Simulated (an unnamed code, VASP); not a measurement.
# BiTeBr: VASP beside the unnamed code

Aim: how closely do two programs agree when they are given the same cell, functional and k mesh? The cell comes out of the VASP series on this material, whose earlier steps may have relaxed, scaled or displaced it; both programs get it as it stands.

Main program and level: unnamed code; plane waves, with VASP 6.6.1 beside it; relaxation of cell and atoms at PBEsol and relaxation of cell and atoms at PBE.

### 1. Starting point

The structure is trigonal, space group P3m1 (No. 156). The conventional cell has a = 4.263 Å, b = 4.263 Å, c = 6.555 Å, α = 90.00°, β = 90.00°, γ = 120.00°. Nearest to Bi lie 3 Te at 3.02 Å and 3 Br at 3.08 Å. Te has 3 Bi at 3.02 Å nearest. Br has 3 Bi at 3.08 Å nearest. Farther neighbours and most contacts between anions are not listed.

As a file:

```xyz
3
Lattice="4.2626 0.0000 0.0000 -2.1313 3.6915 0.0000 0.0000 0.0000 6.5548" Properties=species:S:1:pos:R:3 pbc="T T T"
Bi    0.0000    0.0000    0.0370
Te    0.0000    2.4610    1.7805
Br    2.1313    1.2305    4.7373
```

### 2. VASP: relaxation of cell and atoms, PBEsol

The relaxed volume is the usual yardstick between codes: its relative difference is about their pressure difference at one cell divided by the bulk modulus.

Lines of VASP's logs that name or quote its potential files are left out.

File INCAR:

```
SYSTEM = BiTeBr
PREC = Accurate
ENCUT = 450
EDIFF = 1E-07
NELM = 100
ISMEAR = 0
SIGMA = 0.03
LREAL = .FALSE.
ALGO = Normal
GGA = PS
NBANDS = 20
LORBIT = 11
LWAVE = .FALSE.
LCHARG = .FALSE.
KPAR = 4
IBRION = 2
NSW = 50
ISIF = 3
EDIFFG = -0.002
```

File POSCAR:

```
BiTeBr
1.0
    4.2625970576      0.0000000000      0.0000000000
   -2.1312985288      3.6915173380      0.0000000000
    0.0000000000      0.0000000000      6.5547547981
Bi Te Br
1 1 1
Direct
    0.0000000000      0.0000000000      0.0056399100
    0.3333333333      0.6666666667      0.2716276204
    0.6666666667      0.3333333333      0.7227324696
```

File KPOINTS:

```
Automatic mesh
0
Gamma
8 8 6
0 0 0
```

PAW data sets: Bi_d, Te and Br (PBE family, release 64).

The run is started by

```console
> mpirun -np 4 vasp_std
```

Numbers of over 12 decimals in the logs are rounded to 6 here.

Log:

```text
[banner, memory and clock lines left out]
running    4 mpi-ranks, on    1 nodes
 distrk:  each k-point on    1 cores,    4 groups
 distr:  one band on    1 cores,    1 groups

 POSCAR found type information on POSCAR BiTeBr
 POSCAR found :  3 types and       3 ions
|                                                                             |
|               ----> ADVICE to this user running VASP <----                  |
|                                                                             |
|     You enforced a specific xc type in the INCAR file but a different       |
|     [... a line on the potential file left out ...]
|     I HOPE YOU KNOW WHAT YOU ARE DOING!                                     |
|                                                                             |

 LDA part: xc-table for (Slater+PW92), standard interpolation
 POSCAR, INCAR and KPOINTS ok, starting setup
 FFT: planning ... GRIDC
 FFT: planning ... GRID_SOFT
 FFT: planning ... GRID
 WAVECAR not read
 entering main loop
       N       E                     dE             d eps       ncg     rms          rms(c)
DAV:   1     0.218833604211E+03    0.21883E+03   -0.11822E+04  2008   0.117E+03
DAV:   2     0.844290847390E+01   -0.21039E+03   -0.20269E+03  2344   0.307E+02
DAV:   3    -0.107801180056E+02   -0.19223E+02   -0.18938E+02  2440   0.103E+02
DAV:   4    -0.113354991550E+02   -0.55538E+00   -0.55459E+00  2324   0.205E+01
DAV:   5    -0.113565855345E+02   -0.21086E-01   -0.21085E-01  2824   0.381E+00    0.557E+00
DAV:   6    -0.110906103236E+02    0.26598E+00   -0.82644E-01  2344   0.532E+00    0.381E+00
DAV:   7    -0.110876629317E+02    0.29474E-02   -0.20972E-01  2400   0.214E+00    0.128E+00
DAV:   8    -0.110865013910E+02    0.11615E-02   -0.15835E-02  2288   0.881E-01    0.473E-01
DAV:   9    -0.110868147428E+02   -0.31335E-03   -0.28998E-03  2368   0.369E-01    0.995E-02
DAV:  10    -0.110868078549E+02    0.68879E-05   -0.20136E-04  2724   0.843E-02    0.569E-02
DAV:  11    -0.110868335720E+02   -0.25717E-04   -0.72222E-05  2332   0.428E-02    0.189E-02
DAV:  12    -0.110868332354E+02    0.33664E-06   -0.51003E-06  2520   0.147E-02    0.923E-03
DAV:  13    -0.110868331425E+02    0.92861E-07   -0.12836E-06  2356   0.703E-03    0.238E-03
DAV:  14    -0.110868331366E+02    0.59526E-08   -0.20303E-07  2100   0.321E-03
   1 F= -.11086833E+02 E0= -.11086833E+02  d E =-.110868E+02
[... from here on, the cycles between the ionic steps are left out ...]
   2 F= -.11086834E+02 E0= -.11086834E+02  d E =-.125696E-05
   3 F= -.11086835E+02 E0= -.11086835E+02  d E =-.212843E-05
   4 F= -.11086836E+02 E0= -.11086836E+02  d E =-.634345E-06
   5 F= -.11086837E+02 E0= -.11086837E+02  d E =-.161707E-05
   6 F= -.11086837E+02 E0= -.11086837E+02  d E =-.166274E-05
   7 F= -.11086837E+02 E0= -.11086837E+02  d E =-.155023E-05
   8 F= -.11086837E+02 E0= -.11086837E+02  d E =-.167164E-05
   9 F= -.11086837E+02 E0= -.11086837E+02  d E =-.167172E-05
  10 F= -.11086837E+02 E0= -.11086837E+02  d E =-.168083E-05
  11 F= -.11086837E+02 E0= -.11086837E+02  d E =-.168982E-05
  12 F= -.11086837E+02 E0= -.11086837E+02  d E =-.401932E-06
 ZBRENT: can't locate minimum, use default step
 trial-energy change:   -0.000000  1 .order   -0.000000   -0.000000   -0.000000
 step:   1.7675(harm=  2.5124)  dis= 0.00033  next Energy=   -11.086838 (dE=-0.130E-05)
 bond charge predicted
       N       E                     dE             d eps       ncg     rms          rms(c)
DAV:   1    -0.110868377302E+02   -0.36357E-06   -0.22396E-04  2140   0.932E-02    0.530E-03
DAV:   2    -0.110868382651E+02   -0.53493E-06   -0.10217E-05  2336   0.229E-02    0.221E-03
DAV:   3    -0.110868381976E+02    0.67560E-07   -0.52994E-07  2096   0.636E-03
  13 F= -.11086838E+02 E0= -.11086838E+02  d E =-.124273E-05
 curvature:  -1.19 expect dE=-0.489E-06 dE for cont linesearch -0.279E-06
 trial: gam=-0.20514 g(F)=  0.189E-06 g(S)=  0.221E-06 ort = 0.515E-06 (trialstep = 0.707E+00)
 search vector abs. value=  0.247E-06
 reached required accuracy - stopping structural energy minimisation
```

OUTCAR, selected parts (step 2):

```text
ion  position               nearest neighbor table
   1  0.000  0.000  0.006-   2 3.02   2 3.02   2 3.02   3 3.08   3 3.08   3 3.08
   2  0.333  0.667  0.272-   1 3.02   1 3.02   1 3.02
   3  0.667  0.333  0.723-   1 3.08   1 3.08   1 3.08

  LATTYP: Found a hexagonal cell.
 ALAT       =     4.2625970576
 C/A-ratio  =     1.5377373722

 Subroutine GETGRP returns: Found  6 space group operations
 (whereof  6 operations were pure point group operations)

The static configuration has the point symmetry C_3v.

 Found     50 irreducible k-points:

   k-points           NKPTS =     50   k-points in BZ     NKDIM =     50   number of bands    NBANDS=     20

   dimension x,y,z NGX =    30 NGY =   30 NGZ =   48
   dimension x,y,z NGXF=    60 NGYF=   60 NGZF=   96

   ENCUT  =  450.0 eV  33.07 Ry    5.75 a.u.   7.37  7.37 11.34*2*pi/ulx,y,z

   NELECT =      28.0000    total number of electrons

 k-points in reciprocal lattice and weights: Automatic mesh
   0.00000000  0.00000000  0.00000000       0.003
   0.12500000  0.00000000  0.00000000       0.016
   0.25000000  0.00000000  0.00000000       0.016
   0.37500000  0.00000000  0.00000000       0.016
   0.50000000  0.00000000  0.00000000       0.008
   0.12500000  0.12500000  0.00000000       0.016
   0.25000000  0.12500000  0.00000000       0.031
   0.37500000  0.12500000  0.00000000       0.031
   0.25000000  0.25000000  0.00000000       0.016
[...]
0.25000000  0.25000000  0.50000000       0.016
   0.37500000  0.25000000  0.50000000       0.016

 average (electrostatic) potential at core
       1-106.8478       2 -89.8386       3 -61.4590

 E-fermi :   3.8667

 k-point     1 :       0.0000    0.0000    0.0000
  band No.  band energies     occupation
    ...
     10       1.6833      2.00000
     11       1.6833      2.00000
     12       2.7669      2.00000
     13       2.9887      2.00000
     14       2.9887      2.00000
     15       5.2400      0.00000
     16       6.0300      0.00000
     17       6.0300      0.00000
     18       9.9725      0.00000
     19      10.6789      0.00000
    ...

 k-point     2 :       0.1250    0.0000    0.0000
  band No.  band energies     occupation
    ...
     10       1.4529      2.00000
     11       1.5017      2.00000
     12       2.8345      2.00000
     13       2.9382      2.00000
     14       3.1864      2.00000
     15       5.5030      0.00000
     16       5.9494      0.00000
     17       6.1883      0.00000
     18       9.8415      0.00000
     19      10.6179      0.00000
    ...

 k-point     3 :       0.2500    0.0000    0.0000
  band No.  band energies     occupation
    ...
     10       0.7752      2.00000
     11       1.1298      2.00000
     12       2.4740      2.00000
     13       2.8147      2.00000
     14       3.2468      2.00000
     15       5.3765      0.00000
     16       6.4285      0.00000
     17       6.7727      0.00000
     18       8.9676      0.00000
     19      10.5439      0.00000
    ...

  Total        0.0005247      0.0005247     -0.0036345      0.0000000      0.0000000      0.0000000
  in kB        0.0081480      0.0081480     -0.0564381      0.0000000      0.0000000      0.0000000
  external PRESSURE =      -0.0133807 kB  Pullay stress =       0.0000000 kB

  energy-cutoff  :      450.00
  volume of cell :      103.18
      direct lattice vectors                 reciprocal lattice vectors
     4.261704222  0.000000000  0.000000000     0.234647913  0.135474036  0.000000000
    -2.130852111  3.690744119 -0.000000000     0.000000000  0.270948071  0.000000000
     0.000000000 -0.000000000  6.559650925     0.000000000  0.000000000  0.152447137

 POSITION                                       TOTAL-FORCE (eV/Angst)
 -----------------------------------------------------------------------------------
     -0.00000     -0.00000      0.03719        -0.000000      0.000000     -0.001360
     -0.00000      2.46050      1.78098         0.000000      0.000000     -0.000076
      2.13085      1.23025      4.74148        -0.000000     -0.000000      0.001436
 -----------------------------------------------------------------------------------
    total drift:                               -0.000000     -0.000000     -0.000392

  FREE ENERGIE OF THE ION-ELECTRON SYSTEM (eV)
  ---------------------------------------------------
  free  energy   TOTEN  =       -11.0868381976 eV

  energy  without entropy=      -11.0868381976  energy(sigma->0) =      -11.08683820

 reached required accuracy - stopping structural energy minimisation

 total charge
# of ion       s       p       d       tot
------------------------------------------
    1        1.612   1.082   9.954  12.648
    2        1.403   1.922   0.023   3.348
    3        1.614   3.184   0.013   4.811
--------------------------------------------------
tot          4.629   6.187   9.990  20.807

[... 3 further parts left out ...]
```

CONTCAR:

```
BiTeBr
   1.00000000000000
     4.2617042215330683    0.0000000000000000    0.0000000000000000
    -2.1308521107665341    3.6907441192846093   -0.0000000000000000
     0.0000000000000000   -0.0000000000000001    6.5596509245462435
  Bi              Te              Br
     1     1     1
Direct
     0.0000000000000000    0.0000000000000000    0.0056695081287331
     0.3333333332999970    0.6666666667000030    0.2715059558393447
     0.6666666667000030    0.3333333332999970    0.7228245360319148
```

### 3. The unnamed code: relaxation of cell and atoms, PBEsol

The unnamed code runs on its default PAW (the set named soft_2) files.

The same cell, functional, mesh and smearing now go to the unnamed code, which takes its cutoff from its data sets.

File input.yaml:

```yaml
crystal:
  lattice:
    - [4.2625970576, 0.0, 0.0]
    - [-2.1312985288, 3.691517338, 0.0]
    - [0.0, 0.0, 6.5547547981]
  atoms:
    - { symbol: Bi, position: [0.0, 0.0, 0.00563991] }
    - { symbol: Te, position: [0.3333333333, 0.6666666667, 0.2716276204] }
    - { symbol: Br, position: [0.6666666667, 0.3333333333, 0.7227324696] }
hamiltonian:
  xc: pbesol
  pseudopotentials: { kind: paw }
kpoints:
  mp_grid: { grid: [8, 8, 6] }
scf:
  occupations: { method: gaussian, width: 0.03 }
relax:
  f_tol: 0.01
  max_steps: 60
  cell: { stress_tol: 0.05 }
output:
  forces: true
  stress: true
```

The run is started by

```console
> dft run input.yaml --threads 4 --pin off --max-ram 9216MiB --backend cpu --events-out ev --progress --plain --runs-dir out
```

Log:

```text
Engine: dft, aarch64-unknown-linux-gnu
Pseudopotentials: kind: paw
Pseudopotential: Bi, paw, valence charge 15, recommended cutoff 420 eV (normal), Bi.paw
Pseudopotential: Te, paw, valence charge 16, recommended cutoff 420 eV (normal), Te.paw
Pseudopotential: Br, paw, valence charge 7, recommended cutoff 420 eV (normal), Br.paw
Functional definition: PBEsol
  exchange = pbesol_x
  correlation = pbesol_c
Crystal: 3 atoms, lattice volume = 103.142 Å³
Basis set: ecut = 420 eV, 1971 PW (Γ), exchange–correlation on 60×60×90 points (8 copies of the dense FFT grid, shifted against one another)
Bands: 23, of which v1, the nominal top of the filled ones, is band 19 counted from 1 (18 counted from 0)
Symmetry: 6 space group operations
Space group: P3m1 (ITA 156), of the structure as read, at distance tolerance 4.7e-5 Å
k-points: 50 of 384 (time reversal used)
Non-local potential: Bi, projectors of the file, l = 0: 2, l = 1: 2, l = 2: 2, l = 3: 2
Non-local potential: Te, projectors of the file, l = 0: 2, l = 1: 2, l = 2: 2, l = 3: 2
Non-local potential: Br, projectors of the file, l = 0: 2, l = 1: 2, l = 2: 2
PAW form: soft (Blöchl's): semilocal exchange-correlation on the pseudo side does not see the compensation charge
PAW frozen core: Bi, regenerated for the run's functional, and the local potential with it (the file was generated under x = pbe(κ = 0.804, μ = 0.219515), c = pbe(β = 0.066725))
PAW frozen core: Te, regenerated for the run's functional, and the local potential with it (the file was generated under x = pbe(κ = 0.804, μ = 0.219515), c = pbe(β = 0.066725))
PAW frozen core: Br, regenerated for the run's functional, and the local potential with it (the file was generated under x = pbe(κ = 0.804, μ = 0.219515), c = pbe(β = 0.066725))
PAW one-centre angular grid: Bi, 590 points (default); XC on 64 Gauss nodes
PAW one-centre angular grid: Te, 590 points (default); XC on 64 Gauss nodes
PAW one-centre angular grid: Br, 110 points (default); XC on 64 Gauss nodes
Initial density: superposition of atomic densities (neutral atoms: chi_scale 0, normalization atom), corrected by the library's trained network
Initial wavefunctions: pseudopotential atomic-orbital guess
Functional: x = pbesol(κ = 0.804, μ = 0.123457), c = pbesol(β = 0.046)
SCF iter   1: F=—  HF=-21881.404045 eV  |F-HF|=—  |Δ(HF+E_count)|=         —  Δρ=1.92e-3  dr2=6.47e-3  ethr=1.77e-3  ⟨swp⟩=7.4  Hψ=5967  notcnv=0
preconditioner: auto → Resta (q_TF=auto, 2.310 Å⁻¹)  ε∞=4.1  [insulator: Δε(μ)=1.087 eV  Ē_g=8.855 eV  σ=0.030 eV  W_gap=1.00  n_scr=22 (ndim 8)  ℏωp=15.5 eV  f_vac=0.044  D(μ)=0.00/eV (n_scr^D=0)  ε∞_Penn≈4.1]
SCF iter   2: F=—  HF=-21881.400678 eV  |F-HF|=—  |Δ(HF+E_count)|=   3.37e-3  Δρ=1.02e-3  dr2=1.06e-3  ethr=1.70e-5  ⟨swp⟩=2.1  Hψ=2389  notcnv=0
SCF iter   3: F=—  HF=-21881.400758 eV  |F-HF|=—  |Δ(HF+E_count)|=   7.97e-5  Δρ=3.34e-4  dr2=1.35e-4  ethr=2.80e-6  ⟨swp⟩=2.8  Hψ=2071  notcnv=0
SCF iter   4: F=—  HF=-21881.400807 eV  |F-HF|=—  |Δ(HF+E_count)|=   4.86e-5  Δρ=1.15e-4  dr2=2.09e-5  ethr=3.55e-7  ⟨swp⟩=2.6  Hψ=1528  notcnv=0
SCF iter   5: F=—  HF=-21881.400820 eV  |F-HF|=—  |Δ(HF+E_count)|=   1.35e-5  Δρ=2.29e-5  dr2=7.71e-7  ethr=5.49e-8  ⟨swp⟩=2.0  Hψ=1483  notcnv=0
SCF iter   6: F=—  HF=-21881.400821 eV  |F-HF|=—  |Δ(HF+E_count)|=   1.16e-6  Δρ=9.80e-6  dr2=1.80e-7  ethr=2.63e-10  ⟨swp⟩=6.0  Hψ=5226  notcnv=0
SCF iter   7: F=-21881.400821 eV  HF=-21881.400821 eV  |F-HF|=1.90e-8  |Δ(HF+E_count)|=   1.47e-7  Δρ=2.56e-6  dr2=1.38e-8  ethr=2.63e-10  ⟨swp⟩=5.0  Hψ=4294  notcnv=0
SCF 1 converged in 7 iterations: F = -21881.400821 eV  dr2 = 1.38e-8
  greatest PAW one-centre occupation: 0.998 electrons in one spin orbital (limit 2), on the Te atom at site 1 (counted from 0), in its partial waves of l = 2
relax step   1: F+E_penalty+E_count = -21881.40082145 eV  Δ(F+E_penalty+E_count) = +0.000e0 eV  max|allowed force component| = 2.543e-2 eV/Å  Δτ_max = 0.0000 Å  P = -0.038 GPa  Ω = 103.142 Å³  (7 SCF iters, dr2 threshold 1.00e-7 eV, accepted)
[...]
relax step   2: F+E_penalty+E_count = -21881.40080571 eV  Δ(F+E_penalty+E_count) = +1.574e-5 eV  max|allowed force component| = 2.999e-2 eV/Å  Δτ_max = 0.0047 Å  P = +0.063 GPa  Ω = 103.122 Å³  energy of the carried Pulay correction = +2.921e-6 eV  (5 SCF iters, dr2 threshold 4.04e-8 eV, rejected (line search))
[...]
relax step   3: F+E_penalty+E_count = -21881.40086724 eV  Δ(F+E_penalty+E_count) = -4.578e-5 eV  max|allowed force component| = 2.171e-3 eV/Å  Δτ_max = 0.0023 Å  P = +0.004 GPa  Ω = 103.150 Å³  energy of the carried Pulay correction = -1.109e-6 eV  (7 SCF iters, accepted)
[...]
relax step   4: F+E_penalty+E_count = -21881.40086682 eV  Δ(F+E_penalty+E_count) = +4.212e-7 eV  max|allowed force component| = 2.171e-3 eV/Å  Δτ_max = 0.0000 Å  P = +0.004 GPa  Ω = 103.150 Å³  stress off target by 1.37e-2 GPa  SCF on the basis re-selected at this cell (its energy is not comparable with the rows above)  (5 SCF iters)
basis re-selected at this cell: Δ(F+E_penalty+E_count) = +4.212e-7 eV, ΔP = +0.000 GPa vs the last step (what re-selecting the basis moved, of the pressure what is left beyond the Pulay correction that the steps carried, after the strain that the cell walked since its last selection, with what the two solves' SCF thresholds leave and, on support functions, any second-order correction that the steps lacked; it is no m [...]
SCF converged after 5 iterations
Free energy (F): -21881.400867 eV
Harris-Foulkes:  -21881.400867 eV  (|F-HF|=2.55e-11)
Internal energy: -21881.400867 eV  (E = F + TS)
E sigma→0 (E₀):  -21881.400867 eV
Fermi energy:    6.909113 eV
--- Per-component energies (eV) ---
  E_band       = -440.163310
  E_kinetic    = 615.038422
  E_local      = -3605.822012  (includes V_loc(G=0)·N_el)
  E_nonlocal   = 326.266002
  E_hartree    = 1627.557053
  E_xc         = -535.200424
  E_vxc        = -351.997327  (∫ρ·V_xc dr)
  E_paw        = -17296.577786  (= ΣΔE_a)
  E_vpaw       = -678.761631  (= ΣTr[D̂ρ^β])
  E_aug_tail   = -0.000654  (compensation charges beyond the density's cutoff)
  E_ewald      = -3013.218305
  E_core_change = 0.556838  (= ΣΔE_core)
  E_smearing   = -0.000000  (= −TS)
  E_closure    = -0.000000  (closes the sum)
  Σ components = -21881.400867   (vs F -21881.400867, Δ=0.00e0)
--- Forces (eV/Å), atoms counted from 1 ---
  atom   1  Bi     0.00000000     0.00000000     0.00031908
  atom   2  Te     0.00000000    -0.00000000    -0.00217114
  atom   3  Br     0.00000000     0.00000000     0.00185232
  max |Σ_I F_I| component: 2.67e-7 eV/Å
--- Stress (GPa, compression-positive) ---
       -0.000697       0.000000      -0.000000
       -0.000000      -0.000697      -0.000000
        0.000000      -0.000000       0.013691
  P = ⅓ Tr σ = 0.0041 GPa (0.041 kbar)
--- Relaxed structure (3 steps of the walk, 2 accepted, 1 SCFs on fresh bases) ---
  F+E_penalty+E_count = -21881.40086682 eV   max|allowed force component| = 2.171e-3 eV/Å   (the final SCF, on the basis selected at the relaxed cell)
  cell:  # Å, volume = 103.1496 Å³
    - [4.262470, 0.0, 0.0]
    - [-2.131235, 3.691407, 0]
    - [0.0, 0, 6.555629]
  atoms:
    - { symbol: Bi, position: [0, 0, 0.00581116] }
    - { symbol: Te, position: [0.333333, 0.666667, 0.271276] }
    - { symbol: Br, position: [0.666667, 0.333333, 0.722913] }
```

Wall time 8.9 s (4 threads of Arm Neoverse V2, shared host); peak memory 0.45 GiB.

### 4. Comparison

Known differences besides the PAW data sets themselves: both relaxations stop at a tolerance, which leaves soft axes loose, and VASP keeps its plane-wave basis; the data sets hold 38 valence electrons in the unnamed code (default PAW (the set named soft_2) files) and 28 in VASP; the cutoff is 420 eV in the unnamed code and 450 eV in VASP; the unnamed code makes its cores anew for this functional, VASP keeps those of its PBE data sets; VASP leaves aspherical gradient terms in its spheres out (LASPH is not set), the unnamed code keeps them; the unnamed code adds a Pulay correction to the stress that steers its cell, VASP none. Total energies have different zeros and are not compared.

The two programs side by side:

| quantity | unnamed code | VASP | difference |
| --- | --- | --- | --- |
| volume (Å³) | 103.15 | 103.18 | -0.03 % |
| edge a after relaxation, in the typed setting (Å) | 4.263 | 4.262 | +0.02 % |
| edge c after relaxation, in the typed setting (Å) | 6.556 | 6.560 | -0.06 % |

The walks stopped with 0.00 GPa left in the unnamed code and 0.00 GPa in VASP; each walk ends within a tolerance, so the volume difference is uncertain by about these residues over the bulk modulus, most in soft cells.

[end of part 1 of 2]

[Lines on the potential files, build, host, timing and source positions are cut from VASP's logs without a mark.]

[Logs are printed without paths, hosts, clocks, repeated set-up lines and the standing remarks that a program may print on its own settings, such as how far it seeks lower states.]

[Hosts, paths, dates, database ids (printed as entryN), source tags and the programs' standing remarks are cut or masked in the printed files.]
